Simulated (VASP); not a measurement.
# CdS (P6_3mc) in VASP: vibrations by perturbation theory with LDA

Aim: the vibrations by perturbation theory of CdS with LDA.

Everything below comes from runs of VASP 6.6.1. Logs are shortened: lines on timing, memory, paths and dates and some standing lists are left out, and cuts for length are marked.

### 1 The cell of the first run

Symmetry: P6_3mc, No. 186, hexagonal system. Conventional cell: a = 4.115 Å, b = 4.115 Å, c = 6.702 Å, α = 90.00°, β = 90.00°, γ = 120.00°. Cd (site symmetry 3m) has 4 S at 2.52 Å within 3.3 Å. Within 3.3 Å of S (site symmetry 3m) lie 4 Cd at 2.52 Å.

### 2 Vibrations by perturbation theory, LDA (24.56 Å³/atom)

The input, INCAR:

```
PREC     = Accurate       # precision mode
ENCUT    = 520            # plane-wave cutoff, eV
EDIFF    = 1E-8           # SCF threshold, eV
ISMEAR   = 0              # smearing method
SIGMA    = 0.01           # smearing width, eV
LREAL    = False          # projectors in reciprocal space
LASPH    = True           # aspherical terms in the spheres
NELM     = 80             # most SCF steps
ALGO     = Normal         # electronic algorithm
ISIF     = 2              # what is computed and relaxed
LWAVE    = False          # write WAVECAR
LCHARG   = False          # write CHGCAR
NBANDS   = 26             # bands
IBRION   = 8              # ionic algorithm
NSW      = 1              # ionic steps
LEPSILON = True           # dielectric tensor by DFPT
```

The input, KPOINTS:

```
Automatic mesh
0
Gamma
  9 9 4
```

The input, POSCAR:

```
CdS
1.0
    4.1145541316      0.0000000000      0.0000000000
   -2.0572770658      3.5633084032      0.0000000000
    0.0000000000      0.0000000000      6.7017496905
Cd S
2 2
Direct
    0.3333333333      0.6666666667     -0.0006407188
    0.6666666667      0.3333333333      0.4993592812
    0.3333333333      0.6666666667      0.3756407188
    0.6666666667      0.3333333333      0.8756407188
```

Potentials or basis: VASP PAW LDA potentials, release 64 (Cd, S).

Launch:

```sh
cat potpaw_LDA.64/Cd/POTCAR potpaw_LDA.64/S/POTCAR > POTCAR
mpirun -np 1 vasp_std > vasp.out
```

OUTCAR:

```text
PREC = Accurate
   ENCUT = 520
   EDIFF = 1E-8
   ISMEAR = 0
   LREAL = False
   LASPH = True
   NELM = 80
   ISIF = 2
   IBRION = 8
   NSW = 1
   LEPSILON = True

 ion  position               nearest neighbor table
   1  0.333  0.667  0.999-   4 2.52   4 2.52   4 2.52   3 2.52
   2  0.667  0.333  0.499-   3 2.52   3 2.52   3 2.52   4 2.52
   3  0.333  0.667  0.376-   2 2.52   2 2.52   2 2.52   1 2.52
   4  0.667  0.333  0.876-   1 2.52   1 2.52   1 2.52   2 2.52

  LATTYP: Found a hexagonal cell.
 ALAT       =     4.1145541316
 C/A-ratio  =     1.6287912314

  Lattice vectors:

 A1 = (   4.1145541316,   0.0000000000,   0.0000000000)
 A2 = (  -2.0572770658,   3.5633084032,   0.0000000000)
 A3 = (   0.0000000000,   0.0000000000,   6.7017496905)

Analysis of symmetry for initial positions (statically):
=====================================================================
 Subroutine PRICEL returns:
 Original cell was already a primitive cell.

 Routine SETGRP: Setting up the symmetry group for a
 hexagonal supercell.

 Subroutine GETGRP returns: Found 12 space group operations
 (whereof  6 operations were pure point group operations)
 out of a pool of 24 trial point group operations.

The static configuration has the point symmetry C_3v.
 The point group associated with its full space group is C_6v.

Analysis of symmetry for dynamics (positions and initial velocities):
=====================================================================
 Subroutine PRICEL returns:
 Original cell was already a primitive cell.

 Routine SETGRP: Setting up the symmetry group for a
 hexagonal supercell.

 Subroutine GETGRP returns: Found 12 space group operations
 (whereof  6 operations were pure point group operations)
 out of a pool of 24 trial point group operations.

The dynamic configuration has the point symmetry C_3v.
 The point group associated with its full space group is C_6v.

 Subroutine INISYM returns: Found 12 space group operations
 (whereof  6 operations are pure point group operations),
 and found     1 'primitive' translations

----------------------------------------------------------------------------------------

                                     Primitive cell

  volume of cell :      98.2572

  direct lattice vectors                    reciprocal lattice vectors
     4.114554132  0.000000000  0.000000000     0.243039700  0.140319036  0.000000000
    -2.057277066  3.563308403  0.000000000     0.000000000  0.280638072  0.000000000
     0.000000000  0.000000000  6.701749690     0.000000000  0.000000000  0.149214764

  length of vectors
     4.114554132  4.114554132  6.701749690     0.280638072  0.280638072  0.149214764

  position of ions in fractional coordinates (direct lattice)
     0.333333333  0.666666667  0.999359281
     0.666666667  0.333333333  0.499359281
     0.333333333  0.666666667  0.375640719
     0.666666667  0.333333333  0.875640719

  ion indices of the primitive-cell ions
[... 889 lines left out ...]
     0.33728  0.00000 -0.00000
     0.00000  0.33728  0.00000
     0.00000 -0.00000 -0.69591

[... ionic steps 4 to 9 ...]

--------------------------------------- Ionic step       10  -------------------------------------------

------------------------ aborting loop because EDIFF is reached ----------------------------------------

[... ionic steps 11 to 11 ...]

--------------------------------------- Ionic step       12  -------------------------------------------

 Free energy of the ion-electron system (eV)
  ---------------------------------------------------
  ---------------------------------------------------
  free energy    TOTEN  =        -0.12041571 eV

  energy without entropy =       -0.12041571

------------------------ aborting loop because EDIFF is reached ----------------------------------------

 INTERNAL STRAIN TENSOR  FOR ION    3  DIRECTION 3   (eV/Angst):
 -----------------------------------------------------------------------------
     3.81877 -0.00000  0.00000
     0.00000  3.81877  0.00000
     0.00000 -0.00000 -7.35259

 MACROSCOPIC STATIC DIELECTRIC TENSOR (including local field effects in DFT)
 ------------------------------------------------------
           6.808075     0.000000     0.000000
          -0.000000     6.808075     0.000000
           0.000000     0.000000     6.961801
 ------------------------------------------------------

 PIEZOELECTRIC TENSOR (including local field effects)  for field in x, y, z        (e  Angst)
          XX          YY          ZZ          XY          YZ          ZX
  --------------------------------------------------------------------------------
  x    -0.00000     0.00000     0.00000     0.00000     0.00000     2.13028
  y     0.00000    -0.00000    -0.00000     0.00000     2.13028     0.00000
  z     2.06846     2.06846    -4.26780     0.00000     0.00000     0.00000

 PIEZOELECTRIC TENSOR (including local field effects)  for field in x, y, z        (C/m^2)
          XX          YY          ZZ          XY          YZ          ZX
  --------------------------------------------------------------------------------
  x    -0.00000     0.00000     0.00000     0.00000     0.00000     0.34736
  y     0.00000    -0.00000    -0.00000     0.00000     0.34736     0.00000
  z     0.33728     0.33728    -0.69591     0.00000     0.00000     0.00000

 BORN EFFECTIVE CHARGES (including local field effects) (in |e|, cummulative output)
 ---------------------------------------------------------------------------------
 ion    1
    1     2.11768     0.00000     0.00000
    2     0.00000     2.11768     0.00000
    3     0.00000     0.00000     2.22371
 ion    2
    1     2.11768    -0.00000     0.00000
    2     0.00000     2.11768     0.00000
    3     0.00000    -0.00000     2.22371
 ion    3
    1    -2.11768     0.00000     0.00000
    2     0.00000    -2.11768     0.00000
    3     0.00000     0.00000    -2.22371
 ion    4
    1    -2.11768     0.00000     0.00000
    2     0.00000    -2.11768     0.00000
    3     0.00000    -0.00000    -2.22371

 INTERNAL STRAIN TENSOR FOR ION    4 for displacements in x,y,z  (eV/Angst):
          X           Y           Z          XY          YZ          ZX
  --------------------------------------------------------------------------------
  x     0.00000     0.00000     0.00000     6.54090     0.00000     4.00486
  y     6.54090    -6.54090     0.00000     0.00000     3.58166    -0.00000
  z     3.81877     3.81877    -7.35259     0.00000     0.00000     0.00000

 SECOND DERIVATIVES (NOT SYMMETRIZED)
 ------------------------------------
               1X          1Y          1Z          2X          2Y          2Z          3X          3Y          3Z          4X          4Y          4Z
  1X    -5.141855    0.000000    0.000000   -0.108356   -0.000000    0.000000    0.097409    0.000000    0.000000    5.152802   -0.000000   -0.000000
  1Y     0.000000   -5.141855    0.000000   -0.000000   -0.108356    0.000000   -0.000000    0.097409    0.000000    0.000000    5.152802    0.000000
  1Z     0.000000    0.000000   -6.558205    0.000000    0.000000    1.643287   -0.000000    0.000000    3.687926    0.000000   -0.000000    1.226992
  2X    -0.108356    0.000000    0.000000   -5.141855    0.000000   -0.000000    5.152802    0.000000   -0.000000    0.097409   -0.000000   -0.000000
  2Y     0.000000   -0.108356    0.000000   -0.000000   -5.141855    0.000000    0.000000    5.152802   -0.000000    0.000000    0.097409    0.000000
  2Z     0.000000   -0.000000    1.643287    0.000000    0.000000   -6.558205   -0.000000    0.000000    1.226992    0.000000   -0.000000    3.687926
  3X     0.106134    0.000000   -0.000000    5.160324    0.000000   -0.000000   -5.763527    0.000000    0.000000    0.497069    0.000000   -0.000000
  3Y     0.000000    0.106134    0.000000    0.000000    5.160324    0.000000    0.000000   -5.763527    0.000000   -0.000000    0.497069    0.000000
  3Z     0.000000    0.000000    3.691276    0.000000   -0.000000    1.241282    0.000000    0.000000   -7.564643    0.000000   -0.000000    2.632085
  4X     5.160324    0.000000    0.000000    0.106134    0.000000    0.000000    0.497069   -0.000000    0.000000   -5.763527    0.000000    0.000000
  4Y     0.000000    5.160324   -0.000000    0.000000    0.106134    0.000000    0.000000    0.497069    0.000000   -0.000000   -5.763527   -0.000000
  4Z    -0.000000    0.000000    1.241282    0.000000    0.000000    3.691276    0.000000    0.000000    2.632085    0.000000    0.000000   -7.564643

 Eigenvectors and eigenvalues of the dynamical matrix
 ----------------------------------------------------

   1 f  =    8.907389 THz    55.966773 2PiTHz  297.118503 cm-1    36.837983 meV
             X         Y         Z           dx          dy          dz
     -0.000000  2.375539  6.697456    -0.000000    0.000000    0.113419
      2.057277  1.187769  3.346581     0.000000   -0.000000   -0.113419
     -0.000000  2.375539  2.517450    -0.000000    0.000000   -0.697951
      2.057277  1.187769  5.868325     0.000000   -0.000000    0.697951
[... 71 lines left out ...]
  12 f/i=    0.005167 THz     0.032465 2PiTHz    0.172353 cm-1     0.021369 meV
             X         Y         Z           dx          dy          dz
     -0.000000  2.375539  6.697456     0.000000   -0.000000   -0.623968
      2.057277  1.187769  3.346581     0.000000   -0.000000   -0.623968
     -0.000000  2.375539  2.517450     0.000000   -0.000000   -0.332662
      2.057277  1.187769  5.868325     0.000000   -0.000000   -0.332662

--------------------------------------------------------------------------------------------------------

 MACROSCOPIC STATIC DIELECTRIC TENSOR IONIC CONTRIBUTION
 ------------------------------------------------------
           3.141261    -0.000000    -0.000000
          -0.000000     3.141261    -0.000000
          -0.000000    -0.000000     3.699074
 ------------------------------------------------------

 ELASTIC MODULI CONTR FROM IONIC RELAXATION (kBar)
 Direction    XX          YY          ZZ          XY          YZ          ZX
 --------------------------------------------------------------------------------
 XX        -319.4952    126.4908    185.1149      0.0000      0.0000     -0.0000
 YY         126.4908   -319.4952    185.1149     -0.0000     -0.0000      0.0000
 ZZ         185.1149    185.1149   -355.0957     -0.0000     -0.0000     -0.0000
 XY           0.0000     -0.0000     -0.0000   -222.9930      0.0000      0.0000
 YZ           0.0000     -0.0000     -0.0000      0.0000    -87.5027      0.0000
 ZX          -0.0000      0.0000     -0.0000      0.0000      0.0000    -93.5933
 --------------------------------------------------------------------------------

 PIEZOELECTRIC TENSOR IONIC CONTR  for field in x, y, z        (C/m^2)
          XX          YY          ZZ          XY          YZ          ZX
  --------------------------------------------------------------------------------
  x    -0.00000     0.00000    -0.00000     0.00000     0.00000    -0.51021
  y     0.00000     0.00000    -0.00000     0.00000    -0.49333     0.00000
  z    -0.56220    -0.56220     1.07843     0.00000     0.00000     0.00000
```

Wall time 35 min (1 thread of Intel Xeon Platinum 8259CL at 2.50GHz (Skylake/Cascade Lake), shared host); peak memory 0.94 GiB.

What came out:

* Electronic dielectric tensor (diagonal): 6.81, 6.81, 6.96
* Born charges (mean of the diagonal): Cd +2.15; S -2.15 e
* Highest phonon frequency at Γ, LO-TO splitting left out: 297 cm⁻¹

Phonon frequencies in cm⁻¹ (negative: imaginary):
```tsv
q point	frequencies
(0.000, 0.000, 0.000)	0 0 0 44 44 134 232 240 240 252 252 297
```

Electronic dielectric tensor:
```
6.81 0.00 0.00
0.00 6.81 0.00
0.00 0.00 6.96
```

Born effective charge tensors (e):
atom 1, Cd
```
2.12 0.00 0.00
0.00 2.12 0.00
0.00 0.00 2.22
```
atom 2, Cd
```
2.12 0.00 0.00
0.00 2.12 0.00
0.00 0.00 2.22
```
atom 3, S
```
-2.12  0.00  0.00
 0.00 -2.12  0.00
 0.00  0.00 -2.22
```
atom 4, S
```
-2.12  0.00  0.00
 0.00 -2.12  0.00
 0.00  0.00 -2.22
```

Caveat: the cell stands under pressure or tension, which shifts response properties.
